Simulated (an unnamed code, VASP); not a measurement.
# Al4C3 (R-3m): VASP beside the unnamed code, part 2 of 2

One calculation is typed for both programs; each brings its own data sets. How far apart do they land? The cell is taken from a series of runs on this material, whose earlier steps may have relaxed, scaled, displaced or heated it; both programs get it as it stands.

VASP 6.6.1 and the unnamed code.

So far: The structure; the unnamed code: relaxation of cell and atoms, PBEsol; VASP: relaxation of cell and atoms, PBEsol.

## (3) VASP: relaxation of cell and atoms, PBEsol (continued)

Level of this step: PBEsol; plane waves and PAW (Al, C) (VASP).

Numbers of over 12 decimals in the logs are rounded to 6 here.

OUTCAR, selected parts (step 3):

```text
ion  position               nearest neighbor table
   1  0.870  0.870  0.870-   6 1.95   6 1.95   6 1.95   5 2.16   2 2.65   2 2.65   2 2.65   4 2.96
                             4 2.96   4 2.96
   2  0.130  0.130  0.130-   5 1.95   5 1.95   5 1.95   6 2.16   1 2.65   1 2.65   1 2.65   3 2.96
                             3 2.96   3 2.96
   3  0.706  0.706  0.706-   5 1.91   7 2.17   7 2.17   7 2.17   4 2.76   4 2.76   4 2.76   2 2.96
                             2 2.96   2 2.96
   4  0.294  0.294  0.294-   6 1.91   7 2.17   7 2.17   7 2.17   3 2.76   3 2.76   3 2.76   1 2.96
                             1 2.96   1 2.96
   5  0.783  0.783  0.783-   3 1.91   2 1.95   2 1.95   2 1.95   1 2.16
   6  0.217  0.217  0.217-   4 1.91   1 1.95   1 1.95   1 1.95   2 2.16
   7  0.000  0.000  0.000-   3 2.17   3 2.17   3 2.17   4 2.17   4 2.17   4 2.17

  LATTYP: Found a trigonal (rhomboedric) cell.
 ALAT       =     8.5252290145
 COS(alpha) =     0.9235747510

 Subroutine GETGRP returns: Found 12 space group operations
 (whereof 12 operations were pure point group operations)

The static configuration has the point symmetry D_3d.

 Found     85 irreducible k-points:

   k-points           NKPTS =     85   k-points in BZ     NKDIM =     85   number of bands    NBANDS=     19

   dimension x,y,z NGX =    70 NGY =   70 NGZ =   70
   dimension x,y,z NGXF=   140 NGYF=  140 NGZF=  140

   ENCUT  =  600.0 eV  44.10 Ry    6.64 a.u.  17.03 17.03 17.03*2*pi/ulx,y,z

   NELECT =      24.0000    total number of electrons

 k-points in reciprocal lattice and weights: Automatic mesh
   0.00000000  0.00000000  0.00000000       0.001
   0.11111111  0.00000000  0.00000000       0.008
   0.22222222  0.00000000  0.00000000       0.008
   0.33333333 -0.00000000 -0.00000000       0.008
   0.44444444  0.00000000  0.00000000       0.008
   0.11111111  0.11111111  0.00000000       0.008
   0.22222222  0.11111111 -0.00000000       0.016
   0.33333333  0.11111111  0.00000000       0.016
   0.44444444  0.11111111 -0.00000000       0.016
[...]
0.44444444  0.44444444  0.44444444       0.003
  -0.44444444  0.44444444  0.44444444       0.008

 average (electrostatic) potential at core
       1 -70.9959       2 -70.9960       3 -72.4235       4 -72.4235       5 -45.2001
       6 -45.2001       7 -46.8241

 E-fermi :   8.0446

 k-point     1 :       0.0000    0.0000    0.0000
  band No.  band energies     occupation
    ...
      8       6.5725      2.00000
      9       6.5725      2.00000
     10       7.0134      2.00000
     11       7.3727      2.00000
     12       7.3727      2.00000
     13      10.3850      0.00000
     14      11.4352      0.00000
     15      12.8532      0.00000
     16      12.9194      0.00000
     17      12.9194      0.00000
    ...

 k-point     2 :       0.1111    0.0000    0.0000
  band No.  band energies     occupation
    ...
      8       5.8628      2.00000
      9       6.3572      2.00000
     10       6.6501      2.00000
     11       6.9946      2.00000
     12       7.3161      2.00000
     13      10.9452      0.00000
     14      11.7930      0.00000
     15      12.4058      0.00000
     16      13.3648      0.00000
     17      13.4586      0.00000
    ...

 k-point     3 :       0.2222    0.0000    0.0000
  band No.  band energies     occupation
    ...
      8       5.2680      2.00000
      9       5.3246      2.00000
     10       5.8983      2.00000
     11       6.6951      2.00000
     12       7.1175      2.00000
     13      10.4413      0.00000
     14      11.8678      0.00000
     15      11.9778      0.00000
     16      13.0409      0.00000
     17      13.4470      0.00000
    ...

  Total        0.0085988      0.0085988     -0.0100270      0.0000000      0.0000000      0.0000000
  in kB        0.1714424      0.1714424     -0.1999171      0.0000000      0.0000000      0.0000000
  external PRESSURE =       0.0476559 kB  Pullay stress =       0.0000000 kB

  energy-cutoff  :      600.00
  volume of cell :       80.36
      direct lattice vectors                 reciprocal lattice vectors
     1.668991841  0.963592425  8.327811038     0.299582052  0.172963801  0.040026532
    -1.668991841  0.963592425  8.327811038    -0.299582052  0.172963801  0.040026532
     0.000000000 -1.927185855  8.327811038     0.000000000 -0.345927603  0.040026511

 POSITION                                       TOTAL-FORCE (eV/Angst)
 -----------------------------------------------------------------------------------
      0.00000     -0.00000     21.73653        -0.000000     -0.000000      0.002607
      0.00000     -0.00000      3.24690        -0.000000      0.000000     -0.002607
      0.00000     -0.00000     17.65130        -0.000000      0.000000     -0.003299
      0.00000     -0.00000      7.33213        -0.000000     -0.000000      0.003299
      0.00000     -0.00000     19.57117         0.000000      0.000000     -0.003108
      0.00000     -0.00000      5.41226         0.000000     -0.000000      0.003108
      0.00000      0.00000      0.00000        -0.000000     -0.000000      0.000000
 -----------------------------------------------------------------------------------
    total drift:                                0.000000     -0.000252      0.000228

  FREE ENERGIE OF THE ION-ELECTRON SYSTEM (eV)
  ---------------------------------------------------
  free  energy   TOTEN  =       -46.0128017096 eV

  energy  without entropy=      -46.0128017096  energy(sigma->0) =      -46.01280171

 reached required accuracy - stopping structural energy minimisation

 total charge
# of ion       s       p       d       tot
------------------------------------------
    1        0.389   0.454   0.000   0.843
    2        0.389   0.454   0.000   0.843
    3        0.373   0.391   0.000   0.764
    4        0.373   0.391   0.000   0.764
    5        0.838   1.670   0.000   2.508
    6        0.838   1.670   0.000   2.508
    7        0.822   1.530   0.000   2.352
--------------------------------------------------
tot          4.023   6.559   0.000  10.582

[... 3 further parts left out ...]
```

The run keeps the 12 symmetry operations of its start, so it cannot find a distortion of lower symmetry.

## (4) Side by side

Known differences besides the potentials themselves: the cutoff is 420 eV in the unnamed code and 600 eV in VASP; the unnamed code makes its cores anew for this functional, VASP keeps those of its PBE data sets; the unnamed code adds a Pulay correction to the stress that steers its cell, VASP none. Total energies have different zeros and are not compared.

Both answers:

```
                                         quantity  unnamed  VASP  difference
                                      volume (Å³)   80.33  80.36     -0.03 %
edge a after relaxation, in the typed setting (Å)   8.546  8.548     -0.02 %
```

## (5) Summary of results

| Quantity | Value |
| --- | --- |
| difference in volume (relaxation of cell and atoms, PBEsol) | -0.034 % |

In words: The difference in volume is -0.034 % (relaxation of cell and atoms, PBEsol), within the 1.2 % picked in this series as the mark of a large difference, as far as the stopping tolerances let one tell. Such differences can come from data sets, numerical settings and the points named under the comparisons, not from the functional's error against experiment.

Measured cost of the runs behind these results (cell relaxation, PBEsol, Al4C3, 7 atoms, k-mesh 9×9×9), on shared hosts:

| program | cutoff | hardware | wall time |
| --- | --- | --- | --- |
| VASP | 600 eV | 2 MPI ranks of Intel Xeon Platinum 8375C at 2.90GHz (Ice Lake) | not given |
| unnamed code | 420 eV | 4 threads of Arm Neoverse N1 | 19 s |

[Lines on the potential files, build, host, timing and source positions are cut from VASP's logs without a mark.]

[Logs are printed without paths, hosts, clocks, repeated set-up lines and the standing remarks that a program may print on its own settings, such as how far it seeks lower states.]

[Hosts, paths, dates, database ids (printed as entryN), source tags and the programs' standing remarks are cut or masked in the printed files.]

[VASP runs that did not converge can be left out without a line of their own.]
